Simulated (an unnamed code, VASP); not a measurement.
# Cross-check of Hf (Hafnium) between VASP and the unnamed code, part 2 of 2

Wanted: the spread between two codes on one cell, functional and k mesh. The cell is taken from a series of runs on this material, whose earlier steps may have relaxed, scaled, displaced or heated it; both programs get it as it stands.

VASP 6.6.1 and the unnamed code.

So far: The starting structure; the unnamed code: zone-centre phonons, PBE.

## 3. VASP: zone-centre phonons, PBE

Level of this step: PBE; plane waves and PAW (Hf_pv) (VASP).

The same cell, functional, mesh and smearing now go to VASP, with its own data sets.

Lines of VASP's logs that name or quote its potential files are left out.

INCAR

```
SYSTEM = Hf
PREC = Accurate
ENCUT = 500
EDIFF = 1E-08
NELM = 120
ISMEAR = 1
SIGMA = 0.2
LREAL = .FALSE.
ALGO = Normal
GGA = PE
NBANDS = 16
LASPH = .TRUE.
LORBIT = 11
LWAVE = .FALSE.
LCHARG = .FALSE.
ISIF = 2
IBRION = 8
GGA_COMPAT = .FALSE.
```

POSCAR

```
Hf
1.0
    3.2043704354      0.0000000000      0.0000000000
   -1.6021852177      2.7750662002      0.0000000000
    0.0000000000      0.0000000000      5.0726244145
Hf
2
Direct
    0.3333333334      0.6666666668      0.2500000000
    0.6666666668      0.3333333334      0.7500000000
```

KPOINTS

```
Automatic mesh
0
Gamma
9 9 4
0 0 0
```

The projector-augmented-wave data sets are Hf_pv (PBE family, release 64).

Started as:

```
$ mpirun -np 1 vasp_std
```

Numbers of over 12 decimals in the logs are rounded to 6 here.

The program printed:

```text
[banner, memory and clock lines left out]
running    1 mpi-ranks, on    1 nodes
 distrk:  each k-point on    1 cores,    1 groups
 distr:  one band on    1 cores,    1 groups

 POSCAR found type information on POSCAR Hf
 POSCAR found :  1 types and       2 ions
 LDA part: xc-table for (Slater+PW92), standard interpolation
 POSCAR, INCAR and KPOINTS ok, starting setup
 FFT: planning ... GRIDC
 FFT: planning ... GRID_SOFT
 FFT: planning ... GRID
 WAVECAR not read
 entering main loop
       N       E                     dE             d eps       ncg     rms          rms(c)
DAV:   1     0.491966373704E+02    0.49197E+02   -0.11118E+04  1152   0.115E+03
DAV:   2    -0.189095996761E+02   -0.68106E+02   -0.66609E+02  1528   0.255E+02
DAV:   3    -0.205665424945E+02   -0.16569E+01   -0.16458E+01  1504   0.271E+01
DAV:   4    -0.205794255409E+02   -0.12883E-01   -0.12880E-01  1416   0.296E+00
DAV:   5    -0.205795955903E+02   -0.17005E-03   -0.17003E-03  1528   0.280E-01    0.642E+01
DAV:   6    -0.200516966885E+02    0.52790E+00   -0.50472E-01  1352   0.482E+00    0.379E+01
DAV:   7    -0.198693384183E+02    0.18236E+00   -0.84198E-01  1392   0.597E+00    0.190E+00
DAV:   8    -0.198593684533E+02    0.99700E-02   -0.51308E-02  1312   0.155E+00    0.140E-01
DAV:   9    -0.198594943702E+02   -0.12592E-03   -0.11917E-03  1536   0.252E-01    0.186E-01
DAV:  10    -0.198594805071E+02    0.13863E-04   -0.74567E-05  1312   0.605E-02    0.247E-01
DAV:  11    -0.198594829622E+02   -0.24551E-05   -0.81960E-06  1448   0.214E-02    0.122E-02
DAV:  12    -0.198594830867E+02   -0.12450E-06   -0.55374E-07  1464   0.505E-03    0.624E-03
DAV:  13    -0.198594829668E+02    0.11991E-06   -0.14981E-08  1112   0.104E-03    0.953E-04
DAV:  14    -0.198594829352E+02    0.31598E-07   -0.15760E-09   848   0.342E-04    0.705E-05
DAV:  15    -0.198594829373E+02   -0.21037E-08   -0.18827E-10   824   0.112E-04
   1 F= -.19859483E+02 E0= -.19860785E+02  d E =0.390620E-02
 Linear response reoptimize wavefunctions to high precision
DAV:   1    -0.198594829347E+02    0.26141E-08   -0.35885E-11   800   0.468E-05
DAV:   2    -0.198594829348E+02   -0.50250E-10   -0.65029E-12   744   0.207E-05
 Linear response DOF=           2
 Linear response progress:
  Degree of freedom:   1/  2
       N       E                     dE             d eps       ncg     rms          rms(c)
RMM:   1    -0.203369044715E+00   -0.20337E+00    0.45632E+00  4099   0.119E+01
RMM:   2    -0.209700227001E+00   -0.63312E-02   -0.37344E-02  6028   0.121E+00    0.554E-01
RMM:   3    -0.208822973413E+00    0.87725E-03   -0.44350E-03  7513   0.263E-01    0.117E-01
RMM:   4    -0.208433521749E+00    0.38945E-03   -0.50659E-04  8860   0.916E-02    0.184E-01
RMM:   5    -0.207986072726E+00    0.44745E-03   -0.40006E-05  8091   0.423E-02    0.186E-02
RMM:   6    -0.207878458287E+00    0.10761E-03   -0.14537E-05  9233   0.163E-02    0.370E-02
RMM:   7    -0.207878873352E+00   -0.41506E-06   -0.25925E-05  8287   0.562E-03    0.329E-02
RMM:   8    -0.207873112621E+00    0.57607E-05    0.28366E-06  8554   0.193E-03    0.104E-02
RMM:   9    -0.207872939478E+00    0.17314E-06   -0.29164E-06  9252   0.709E-04    0.394E-03
RMM:  10    -0.207873470645E+00   -0.53117E-06   -0.17502E-06  8582   0.302E-04    0.135E-03
RMM:  11    -0.207873899205E+00   -0.42856E-06   -0.11742E-06  9111   0.169E-04    0.900E-04
RMM:  12    -0.207873932265E+00   -0.33060E-07   -0.65233E-07  8890   0.852E-05    0.776E-05
RMM:  13    -0.207873975578E+00   -0.43314E-07   -0.32648E-07  8894   0.595E-05    0.818E-05
RMM:  14    -0.207874000783E+00   -0.25205E-07   -0.17444E-07  8473   0.447E-05    0.676E-06
RMM:  15    -0.207874012756E+00   -0.11972E-07   -0.13089E-07  8169   0.386E-05    0.211E-05
RMM:  16    -0.207874021350E+00   -0.85942E-08   -0.96477E-08  7243   0.347E-05    0.121E-05
 first order change of Fermi-energy  -0.18921E-05
 force on displaced ion       1 direction 1 :  -2.299  -0.000   0.000
 Linear response progress:
  Degree of freedom:   2/  2
       N       E                     dE             d eps       ncg     rms          rms(c)
RMM:   1    -0.243530450329E+00   -0.24353E+00    0.48225E+00  1499   0.123E+01
RMM:   2    -0.254090595463E+00   -0.10560E-01   -0.44592E-02  2157   0.125E+00    0.677E-01
RMM:   3    -0.253064757413E+00    0.10258E-02   -0.21044E-03  2512   0.277E-01    0.194E-01
RMM:   4    -0.252948264946E+00    0.11649E-03   -0.27870E-04  2929   0.969E-02    0.188E-01
RMM:   5    -0.252612342439E+00    0.33592E-03   -0.22502E-06  2763   0.482E-02    0.364E-02
RMM:   6    -0.252535502103E+00    0.76840E-04   -0.99819E-06  2575   0.193E-02    0.366E-02
RMM:   7    -0.252556159357E+00   -0.20657E-04    0.11947E-05  2821   0.651E-03    0.102E-02
RMM:   8    -0.252556485463E+00   -0.32611E-06   -0.58662E-06  2996   0.255E-03    0.227E-03
RMM:   9    -0.252544420580E+00    0.12065E-04   -0.83408E-07  2814   0.155E-03    0.159E-03
RMM:  10    -0.252543815842E+00    0.60474E-06   -0.65110E-07  2990   0.517E-04    0.430E-04
RMM:  11    -0.252543722384E+00    0.93459E-07    0.12471E-06  2995   0.231E-04    0.108E-04
RMM:  12    -0.252543940757E+00   -0.21837E-06   -0.10684E-06  3155   0.112E-04    0.545E-05
RMM:  13    -0.252543915522E+00    0.25235E-07   -0.12148E-06  2996   0.783E-05    0.197E-05
RMM:  14    -0.252543949405E+00   -0.33883E-07   -0.13774E-06  3060   0.563E-05    0.406E-06
[...]
RMM:  32    -0.252544022438E+00   -0.16966E-08   -0.18294E-06  1154   0.399E-05    0.102E-06
RMM:  33    -0.252544012185E+00    0.10253E-07   -0.17691E-06  1122   0.399E-05    0.128E-06
RMM:  34    -0.252544000995E+00    0.11190E-07   -0.15657E-06  1165   0.399E-05    0.935E-07
RMM:  35    -0.252543990852E+00    0.10143E-07   -0.15227E-06  1094   0.399E-05    0.125E-06
RMM:  36    -0.252543975525E+00    0.15327E-07   -0.12454E-06  1107   0.399E-05    0.988E-07
RMM:  37    -0.252543973809E+00    0.17152E-08   -0.12864E-06  1077   0.399E-05    0.119E-06
RMM:  38    -0.252543956404E+00    0.17405E-07   -0.10280E-06  1074   0.399E-05    0.972E-07
RMM:  39    -0.252543946588E+00    0.98163E-08   -0.97559E-07  1070   0.399E-05    0.111E-06
 first order change of Fermi-energy  -0.11308E-03
 force on displaced ion       1 direction 3 :  -0.000   0.000  -3.179
 Linear response finished
```

From OUTCAR (step 3):

```text
ion  position               nearest neighbor table
   1  0.333  0.667  0.250-   2 3.14   2 3.14   2 3.14   2 3.14   2 3.14   2 3.14
   2  0.667  0.333  0.750-   1 3.14   1 3.14   1 3.14   1 3.14   1 3.14   1 3.14

  LATTYP: Found a hexagonal cell.
 ALAT       =     3.2043704354
 C/A-ratio  =     1.5830330846

 Subroutine GETGRP returns: Found 24 space group operations
 (whereof 12 operations were pure point group operations)

The static configuration has the point symmetry D_3d.
 The point group associated with its full space group is D_6h.

 Found     36 irreducible k-points:

   k-points           NKPTS =     36   k-points in BZ     NKDIM =     36   number of bands    NBANDS=     16

   dimension x,y,z NGX =    24 NGY =   24 NGZ =   40
   dimension x,y,z NGXF=    48 NGYF=   48 NGZF=   80

   ENCUT  =  500.0 eV  36.75 Ry    6.06 a.u.   5.84  5.84  9.25*2*pi/ulx,y,z

   NELECT =      20.0000    total number of electrons

 k-points in reciprocal lattice and weights: Automatic mesh
   0.00000000  0.00000000  0.00000000       0.003
   0.11111111 -0.00000000  0.00000000       0.019
   0.22222222 -0.00000000  0.00000000       0.019
   0.33333333 -0.00000000  0.00000000       0.019
   0.44444444 -0.00000000  0.00000000       0.019
   0.11111111  0.11111111  0.00000000       0.019
   0.22222222  0.11111111  0.00000000       0.037
   0.33333333  0.11111111  0.00000000       0.037
   0.44444444  0.11111111  0.00000000       0.019
[...]
0.33333333  0.22222222  0.50000000       0.037
   0.33333333  0.33333333  0.50000000       0.006

 average (electrostatic) potential at core
       1 -37.4674       2 -37.4674

  Total       -0.1527401     -0.1527401     -0.4392722      0.0000000      0.0000000      0.0000000
  in kB       -5.4251904     -5.4251904    -15.6025489      0.0000000      0.0000000      0.0000000
  external PRESSURE =      -8.8176432 kB  Pullay stress =       0.0000000 kB

  energy-cutoff  :      500.00
  volume of cell :       45.11
      direct lattice vectors                 reciprocal lattice vectors
     3.204370435  0.000000000  0.000000000     0.312073782  0.180175882  0.000000000
    -1.602185218  2.775066200  0.000000000     0.000000000  0.360351764  0.000000000
     0.000000000  0.000000000  5.072624414     0.000000000  0.000000000  0.197136614

 POSITION                                       TOTAL-FORCE (eV/Angst)
 -----------------------------------------------------------------------------------
      0.00000      1.85004      1.26816         0.000000      0.000000      0.000000
      1.60219      0.92502      3.80447        -0.000000      0.000000     -0.000000
 -----------------------------------------------------------------------------------
    total drift:                               -0.000000     -0.000000      0.000000

 Eigenvectors and eigenvalues of the dynamical matrix
 ----------------------------------------------------

   1 f  =    2.950565 THz    18.538946 2PiTHz   98.420251 cm-1    12.202550 meV
             X         Y         Z           dx          dy          dz
      0.000000  1.850044  1.268156     0.000000    0.000000   -0.707107
      1.602185  0.925022  3.804468     0.000000   -0.000000    0.707107

   2 f  =    2.508899 THz    15.763880 2PiTHz   83.687878 cm-1    10.375970 meV
             X         Y         Z           dx          dy          dz
      0.000000  1.850044  1.268156     0.000004    0.707107   -0.000000
      1.602185  0.925022  3.804468    -0.000004   -0.707107   -0.000000

   3 f  =    2.508899 THz    15.763880 2PiTHz   83.687878 cm-1    10.375970 meV
             X         Y         Z           dx          dy          dz
      0.000000  1.850044  1.268156    -0.707107    0.000004   -0.000000
      1.602185  0.925022  3.804468     0.707107   -0.000004   -0.000000

   4 f  =    0.000000 THz     0.000000 2PiTHz    0.000000 cm-1     0.000000 meV
             X         Y         Z           dx          dy          dz
      0.000000  1.850044  1.268156    -0.240249    0.238488    0.620809
      1.602185  0.925022  3.804468    -0.240249    0.238488    0.620809

   5 f/i=    0.000000 THz     0.000000 2PiTHz    0.000000 cm-1     0.000000 meV
             X         Y         Z           dx          dy          dz
      0.000000  1.850044  1.268156     0.657703   -0.012585    0.259362
      1.602185  0.925022  3.804468     0.657703   -0.012585    0.259362

   6 f/i=    0.000000 THz     0.000000 2PiTHz    0.000001 cm-1     0.000000 meV
             X         Y         Z           dx          dy          dz
      0.000000  1.850044  1.268156     0.098525    0.665556   -0.217550
      1.602185  0.925022  3.804468     0.098525    0.665556   -0.217550

 ELASTIC MODULI CONTR FROM IONIC RELAXATION (kBar)
 Direction    XX          YY          ZZ          XY          YZ          ZX
 --------------------------------------------------------------------------------
 XX        -121.8110    121.8110     -0.0000      0.0000     -0.0000      0.0000
 YY         121.8110   -121.8110      0.0000     -0.0000      0.0000      0.0000
 ZZ          -0.0000      0.0000     -0.0000      0.0000      0.0000      0.0000
 XY           0.0000      0.0000     -0.0000   -121.8110      0.0000      0.0000
 YZ          -0.0000      0.0000      0.0000      0.0000     -0.0000      0.0000
 ZX           0.0000      0.0000      0.0000      0.0000      0.0000      0.0000
 --------------------------------------------------------------------------------
```

The k-mesh is coarse for a metal.

## 4. Side by side

Known differences besides the potentials themselves: VASP's run holds the zone centre alone; the data sets hold 52 valence electrons in the unnamed code (on its default PAW (the set named soft_2) files) and 20 in VASP; the cutoff is 420 eV in the unnamed code and 500 eV in VASP. Total energies have different zeros and are not compared.

Both answers:

| quantity | unnamed code | VASP | difference |
| --- | --- | --- | --- |
| optical mode 1 to 2 (cm⁻¹) | 83.3 | 83.7 | -0.42 % |
| optical mode 3 (cm⁻¹) | 100.4 | 98.4 | +2.00 % |

Modes are paired by rising frequency, not by their patterns, so a pair may set unlike modes beside each other; they are those without the splitting of longitudinal modes.

## 5. What came out

| Item | Value |
| --- | --- |
| r.m.s. difference of the optical zone-centre modes, each program's sorted by frequency (zone-centre phonons, PBE) | 1.2 cm⁻¹ |
| difference in optical mode 3 (zone-centre phonons, PBE) | +2.0 % |

**Reading.** The r.m.s. difference of the optical zone-centre modes, each program's sorted by frequency is 1.2 cm⁻¹ (zone-centre phonons, PBE). The data sets hold unlike numbers of valence electrons (52 in the unnamed code and 20 in VASP), so part of the differences may come from the potentials. Among the rows given in per cent, the largest difference of the zone-centre phonons, PBE pair is in optical mode 3, +2.0 %. How closely two codes agree says nothing of how well the functional describes the real material.

[Lines on the potential files, build, host, timing and source positions are cut from VASP's logs without a mark.]

[Logs are printed without paths, hosts, clocks, repeated set-up lines and the standing remarks that a program may print on its own settings, such as how far it seeks lower states.]

[Hosts, paths, dates, database ids (printed as entryN), source tags and the programs' standing remarks are cut or masked in the printed files.]

[VASP runs that did not converge can be left out without a line of their own.]
